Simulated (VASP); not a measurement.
# Ba2CoWO6 (Fm-3m) in VASP: further runs

One crystal, Ba2CoWO6, is run at these levels: PBE; tasks: single point.

Everything below comes from runs of VASP 6.6.1. Logs are shortened: lines on timing, memory, paths and dates and some standing lists are left out, and cuts for length are marked.

### 1 Starting point

Symmetry: Fm-3m, No. 225, cubic system. The conventional cell has a = 8.199 Å, b = 8.199 Å, c = 8.199 Å, α = 90.00°, β = 90.00°, γ = 90.00°. Ba (site symmetry -43m) has 12 O at 2.90 Å as nearest neighbours. Co (site symmetry m-3m) is surrounded by 6 O at 2.15 Å. O (site symmetry 4mm) is surrounded by 1 W at 1.95 Å and 1 Co at 2.15 Å. W (site symmetry m-3m) has 6 O at 1.95 Å as nearest neighbours.

### 2 Single point, PBE

File INCAR:

```
  PREC = Accurate
  ENCUT = 520
  EDIFF = 1E-7
  ISMEAR = -1
  SIGMA = 0.1
  LREAL = F
  LASPH = T
  NELM = 100
  ALGO = Normal
  ISIF = 2
  LWAVE = F
  LCHARG = F
  GGA = PE
  NBANDS = 50
```

File KPOINTS:

```
regular mesh
0
Gamma
  4 4 4
```

File POSCAR:

```
Ba2CoWO6
1.0
    0.0000000000      4.0993220000      4.0993220000
    4.0993220000      0.0000000000      4.0993220000
    4.0993220000      4.0993220000      0.0000000000
Ba Co O W
2 1 6 1
Direct
    0.2500000000      0.2500000000      0.2500000000
    0.7500000000      0.7500000000      0.7500000000
    0.0000000000      0.0000000000      0.0000000000
    0.7380000000      0.2620000000      0.2620000000
    0.2620000000      0.7380000000      0.2620000000
    0.2620000000      0.7380000000      0.7380000000
    0.7380000000      0.2620000000      0.7380000000
    0.2620000000      0.2620000000      0.7380000000
    0.7380000000      0.7380000000      0.2620000000
    0.5000000000      0.5000000000      0.5000000000
```

Potentials or basis: VASP PAW PBE potentials, release 64 (Ba_sv, Co, O, W_sv).

Command:

```bash
> cat potpaw_PBE.64/Ba_sv/POTCAR potpaw_PBE.64/Co/POTCAR potpaw_PBE.64/O/POTCAR potpaw_PBE.64/W_sv/POTCAR > POTCAR
> mpirun -np 1 vasp_std > vasp.out
```

OUTCAR:

```text
PREC = Accurate
   ENCUT = 520
   EDIFF = 1E-7
   ISMEAR = -1
   LREAL = F
   LASPH = T
   NELM = 100
   ISIF = 2
   GGA = PE

 ion  position               nearest neighbor table
   1  0.250  0.250  0.250-   4 2.90   5 2.90   8 2.90   6 2.90   7 2.90   8 2.90   5 2.90   6 2.90
                             9 2.90   4 2.90   7 2.90   9 2.90   3 3.55  10 3.55  10 3.55   3 3.55
   2  0.750  0.750  0.750-   5 2.90   6 2.90   8 2.90   4 2.90   7 2.90   8 2.90   4 2.90   5 2.90
                             9 2.90   6 2.90   7 2.90   9 2.90  10 3.55  10 3.55  10 3.55   3 3.55
   3  0.000  0.000  0.000-   4 2.15   5 2.15   6 2.15   7 2.15   8 2.15   9 2.15   2 3.55   2 3.55
                             2 3.55   1 3.55   1 3.55   1 3.55   2 3.55   1 3.55
   4  0.738  0.262  0.262-  10 1.95   3 2.15   1 2.90   1 2.90   2 2.90   2 2.90
   5  0.262  0.738  0.262-  10 1.95   3 2.15   1 2.90   1 2.90   2 2.90   2 2.90
   6  0.262  0.738  0.738-  10 1.95   3 2.15   2 2.90   1 2.90   1 2.90   2 2.90
   7  0.738  0.262  0.738-  10 1.95   3 2.15   2 2.90   1 2.90   1 2.90   2 2.90
   8  0.262  0.262  0.738-  10 1.95   3 2.15   1 2.90   1 2.90   2 2.90   2 2.90
   9  0.738  0.738  0.262-  10 1.95   3 2.15   2 2.90   1 2.90   1 2.90   2 2.90
  10  0.500  0.500  0.500-   4 1.95   5 1.95   6 1.95   7 1.95   8 1.95   9 1.95   1 3.55   1 3.55
                             1 3.55   2 3.55   2 3.55   2 3.55   2 3.55   1 3.55

  LATTYP: Found a face centered cubic cell.
 ALAT       =     8.1986440000

  Lattice vectors:

 A1 = (   0.0000000000,   4.0993220000,   4.0993220000)
 A2 = (   4.0993220000,   0.0000000000,   4.0993220000)
 A3 = (   4.0993220000,   4.0993220000,   0.0000000000)

Analysis of symmetry for initial positions (statically):
=====================================================================
 Subroutine PRICEL returns:
 Original cell was already a primitive cell.

 Routine SETGRP: Setting up the symmetry group for a
 face centered cubic supercell.

 Subroutine GETGRP returns: Found 48 space group operations
 (whereof 48 operations were pure point group operations)
 out of a pool of 48 trial point group operations.

The static configuration has the point symmetry O_h .

Analysis of symmetry for dynamics (positions and initial velocities):
=====================================================================
 Subroutine PRICEL returns:
 Original cell was already a primitive cell.

 Routine SETGRP: Setting up the symmetry group for a
 face centered cubic supercell.

 Subroutine GETGRP returns: Found 48 space group operations
 (whereof 48 operations were pure point group operations)
 out of a pool of 48 trial point group operations.

[... 111 lines left out ...]
   NUPDOWN=      -1.0000    fix difference up-down
   EMIN   =  10.00;   EMAX   =-10.00  energy-range for DOS
   EFERMI =   0.00;   METHOD = LEGACY
   ISMEAR =    -1;   SIGMA  =   0.10  broadening in eV -4-tet -1-fermi 0-gaus
   EFERMI_NEDOS =   21; number of points for ismear=-14 and -15
   IALGO  =     38    algorithm
   IMIX   =      4    mixing-type and parameters
     AMIX     =   0.40;   BMIX     =  1.00
     AMIX_MAG =   1.60;   BMIX_MAG =  1.00
  volume/ion in A,a.u.               =      13.78        92.97
  Fermi-wavevector in a.u.,A,eV,Ry     =   1.360072  2.570163 25.167992  1.849795
  Thomas-Fermi vector in A             =   2.486765
   LORBIT       =      0    0 simple, 1 ext, 2 COOP (PROOUT), +10 PAW based schemes
   GGA     = PE    functional components
   LHFCALC =     F    Hartree Fock is set to
   AEXX    =    0.0000 exact exchange contribution
   IVDW    =     0    specifies the selected vdW correction
   LEPSILON=     F    determine dielectric tensor
   LRPA    =     F    only Hartree local field effects (RPA)
 non-spin polarized calculation
  energy-cutoff  :      520.00
  volume of cell :      137.77
 maximum number of plane-waves:      3727
 NGX is ok and might be reduce to    48
   NGX = 21   NGY = 21   NGZ = 21

 number of electron      78.9999996 magnetization

 Free energy of the ion-electron system (eV)
  ---------------------------------------------------
  ext. energy  EPLUGINS =         0.00000000
  ---------------------------------------------------
  free energy    TOTEN  =       -75.56136909 eV

  energy without entropy =      -75.41425878  energy(sigma->0) =      -75.48781394

 E-fermi :   4.9815     XC(G=0): -10.9923

 val. band max:        4.9283696848   @ k =   0.5000   0.5000   0.0000
 cond. band min:       4.9927487178   @ k =  -0.2500   0.2500   0.0000
 fundamental gap:      0.0643790330
 Fermi energy:         4.9815078776

 k-point     1 :       0.0000    0.0000    0.0000
  band No.  band energies     occupation
      1     -71.2353      2.00000
      2     -35.4249      2.00000
      3     -35.4249      2.00000
      4     -35.4249      2.00000
      5     -21.8716      2.00000
      6     -21.6855      2.00000
[... 413 lines left out ...]
     49      11.4288      0.00000
     50      11.4382      0.00000

------------------------ aborting loop because EDIFF is reached ----------------------------------------

  FORCE on cell =-STRESS in cart. coord.  units (eV):
  Direction    XX          YY          ZZ          XY          YZ          ZX
  --------------------------------------------------------------------------------------
  -------------------------------------------------------------------------------------
  Total       -2.8229092     -2.8229092     -2.8229092      0.0000000      0.0000000      0.0000000
  in kB      -32.8277710    -32.8277710    -32.8277710      0.0000000      0.0000000      0.0000000
  external PRESSURE =     -32.8277710 kB  Pullay stress =       0.0000000 kB

 VOLUME and BASIS-vectors are now :
 -----------------------------------------------------------------------------
  energy-cutoff  :      520.00
  volume of cell :      137.77
      direct lattice vectors                 reciprocal lattice vectors
     0.000000000  4.099322000  4.099322000    -0.121971389  0.121971389  0.121971389
     4.099322000  0.000000000  4.099322000     0.121971389 -0.121971389  0.121971389
     4.099322000  4.099322000  0.000000000     0.121971389  0.121971389 -0.121971389

 POSITION                                       TOTAL-FORCE (eV/Angst)
 -----------------------------------------------------------------------------------
      2.04966      2.04966      2.04966        -0.000000      0.000000     -0.000000
      6.14898      6.14898      6.14898        -0.000000      0.000000      0.000000
      0.00000      0.00000      0.00000        -0.000000      0.000000      0.000000
      2.14804      4.09932      4.09932        -0.497254      0.000000      0.000000
      4.09932      2.14804      4.09932        -0.000000     -0.497254      0.000000
      6.05060      4.09932      4.09932         0.497254      0.000000      0.000000
      4.09932      6.05060      4.09932        -0.000000      0.497254      0.000000
      4.09932      4.09932      2.14804        -0.000000      0.000000     -0.497254
      4.09932      4.09932      6.05060        -0.000000      0.000000      0.497254
      4.09932      4.09932      4.09932        -0.000000      0.000000     -0.000000
 -----------------------------------------------------------------------------------
    total drift:                               -0.000000     -0.000000      0.000000

  FREE ENERGIE OF THE ION-ELECTRON SYSTEM (eV)
  ---------------------------------------------------
  free  energy   TOTEN  =       -75.5613690923 eV

  energy  without entropy=      -75.4142587808  energy(sigma->0) =      -75.48781394
```

OSZICAR:

```text
N       E                     dE             d eps       ncg     rms          rms(c)
DAV:   1     0.861459139794E+03    0.86146E+03   -0.39623E+04   832   0.161E+03
DAV:   2     0.356008769759E+01   -0.85790E+03   -0.79918E+03   890   0.448E+02
DAV:   3    -0.883764345922E+02   -0.91937E+02   -0.89786E+02  1006   0.155E+02
DAV:   4    -0.918033922253E+02   -0.34270E+01   -0.33969E+01  1128   0.289E+01
[... 11 lines left out ...]
DAV:  16    -0.755613808238E+02    0.20110E-04   -0.61702E-04  1086   0.137E-01    0.303E-02
DAV:  17    -0.755613701736E+02    0.10650E-04   -0.45675E-05  1056   0.438E-02    0.150E-02
DAV:  18    -0.755613689090E+02    0.12646E-05   -0.91204E-06  1110   0.250E-02    0.591E-03
DAV:  19    -0.755613691534E+02   -0.24439E-06   -0.23020E-06   936   0.711E-03    0.271E-03
DAV:  20    -0.755613690923E+02    0.61131E-07   -0.21959E-07   664   0.505E-03
   1 F= -.75561369E+02 E0= -.75487814E+02  d E =-.147110E+00
```

stdout:

```text
POSCAR found type information on POSCAR BaCoO W
 POSCAR found :  4 types and      10 ions
 scaLAPACK will be used
 LDA part: xc-table for (Slater+PW92), standard interpolation
 POSCAR, INCAR and KPOINTS ok, starting setup
 FFT: planning ... GRIDC
 FFT: planning ... GRID_SOFT
 FFT: planning ... GRID
 WAVECAR not read
 entering main loop
```

It took 87 s on 1 thread of Intel Xeon Platinum 8488C (Sapphire Rapids), shared host; peak memory 0.34 GiB.

Results:

```yaml
Free_energy: -75.5614 eV
Pressure: -3.3 GPa
Largest_force: 0.497 eV/Å
Band_gap_on_the_k_mesh: none (metal or under the smearing width)
```

Forces on the atoms (eV/Å):
```
Ba   0.000  0.000  0.000
Ba   0.000  0.000  0.000
Co   0.000  0.000  0.000
O   -0.497  0.000  0.000
O    0.000 -0.497  0.000
O    0.497  0.000  0.000
O    0.000  0.497  0.000
O    0.000  0.000 -0.497
O    0.000  0.000  0.497
W    0.000  0.000  0.000
```

Caveat: an odd number of electrons without spin polarisation forces a metal; a magnetic or distorted state may lie lower; the run has no spin polarisation; semilocal functionals often make such compounds metallic where correlation or magnetic order opens a gap, which also shifts bond lengths. Spin polarisation is off, so any magnetic state and its effect on volume and gap are missing.

### 3 Single point, PBE

File INCAR:

```
SYSTEM = Ba2CoWO6
ALGO = Fast
EDIFF = 1E-7
ENCUT = 520
GGA = PE
ISIF = 2
ISMEAR = -1
LASPH = .True.
LCHARG = .False.
LREAL = .False.
LWAVE = .False.
NBANDS = 50
NELM = 100
PREC = Accurate
SIGMA = 0.1
```

File KPOINTS:

```
k-points
0
Gamma
  4 4 4
  0 0 0
```

POSCAR is that of step 2.

Potentials or basis: VASP PAW PBE potentials, release 64 (Ba_sv, Co, O, W_sv).

Command:

```bash
> cat potpaw_PBE.64/Ba_sv/POTCAR potpaw_PBE.64/Co/POTCAR potpaw_PBE.64/O/POTCAR potpaw_PBE.64/W_sv/POTCAR > POTCAR
> mpirun -np 1 vasp_std > vasp.out
```

Run time: 2.9 min. Hardware: 1 thread of Intel Xeon Platinum 8488C (Sapphire Rapids), shared host; peak memory 0.36 GiB.

The run converged. Its results:

| Quantity | Value |
| --- | --- |
| Free energy | -75.5614 eV |
| Pressure | -3.3 GPa |
| Largest force | 0.497 eV/Å |
| Band gap on the k mesh | none (metal or under the smearing width) |

Forces in eV/Å, atoms in the order of the input:
```
Ba   0.000  0.000  0.000
Ba   0.000  0.000  0.000
Co   0.000  0.000  0.000
O   -0.497  0.000  0.000
O    0.000 -0.497  0.000
O    0.497  0.000  0.000
O    0.000  0.497  0.000
O    0.000  0.000 -0.497
O    0.000  0.000  0.497
W    0.000  0.000  0.000
```

Levels at points of the mesh, in eV from the Fermi level:
```
           k point  band 37  band 38  band 39  band 40  band 41  band 42
(0.00, 0.00, 0.00)    -1.27    -1.27    -1.27    -0.27    -0.27     1.73
(0.50, 0.00, 0.00)    -0.76    -0.71    -0.71     0.55     0.55     1.53
(0.50, 0.50, 0.00)    -1.22    -0.51    -0.51    -0.27    -0.05     1.42
```

Caveat: an odd number of electrons without spin polarisation forces a metal; a magnetic or distorted state may lie lower; the run has no spin polarisation; semilocal functionals often make such compounds metallic where correlation or magnetic order opens a gap, which also shifts bond lengths. Spin polarisation is off, so any magnetic state and its effect on volume and gap are missing.

### 4 Single point, PBE

File INCAR:

```
SYSTEM = Ba2CoWO6
PREC = Accurate
ENCUT = 520
EDIFF = 1E-6
ISMEAR = -1
SIGMA = 0.1
LREAL = .False.
LASPH = .True.
NELM = 100
ALGO = Fast
ISIF = 2
LWAVE = .False.
LCHARG = .True.
GGA = PE
LELF = .True.
LVHAR = .True.
NBANDS = 50
```

File KPOINTS:

```
regular mesh
0
Gamma
  6 6 6
  0 0 0
```

POSCAR is that of step 3.

Command:

```bash
> cat potpaw_PBE.64/Ba_sv/POTCAR potpaw_PBE.64/Co/POTCAR potpaw_PBE.64/O/POTCAR potpaw_PBE.64/W_sv/POTCAR > POTCAR
> mpirun -np 1 vasp_std > vasp.out
```

It took 4.3 min on 1 thread of Intel Xeon Platinum 8488C (Sapphire Rapids), shared host; peak memory 0.39 GiB.

Results (log left out):

```yaml
Free_energy: -75.5619 eV
Pressure: -3.3 GPa
Largest_force: 0.498 eV/Å
Band_gap_on_the_k_mesh: none (metal or under the smearing width)
```

Forces in eV/Å, atoms in the order of the input:
```
Ba   0.000  0.000  0.000
Ba   0.000  0.000  0.000
Co   0.000  0.000  0.000
O   -0.498  0.000  0.000
O    0.000 -0.498  0.000
O    0.498  0.000  0.000
O    0.000  0.498  0.000
O    0.000  0.000 -0.498
O    0.000  0.000  0.498
W    0.000  0.000  0.000
```

Levels at points of the mesh, in eV from the Fermi level:
```csv
k point,band 37,band 38,band 39,band 40,band 41,band 42,band 43,band 44
"(0.00, 0.00, 0.00)",-1.24,-1.24,-1.24,-0.24,-0.24,1.77,1.77,1.77
"(0.50, 0.00, 0.00)",-0.73,-0.69,-0.69,0.58,0.58,1.57,1.64,1.64
"(0.50, 0.50, 0.00)",-1.20,-0.48,-0.48,-0.24,-0.03,1.46,2.11,2.11
```

Caveat: an odd number of electrons without spin polarisation forces a metal; a magnetic or distorted state may lie lower; the run has no spin polarisation; semilocal functionals often make such compounds metallic where correlation or magnetic order opens a gap, which also shifts bond lengths.
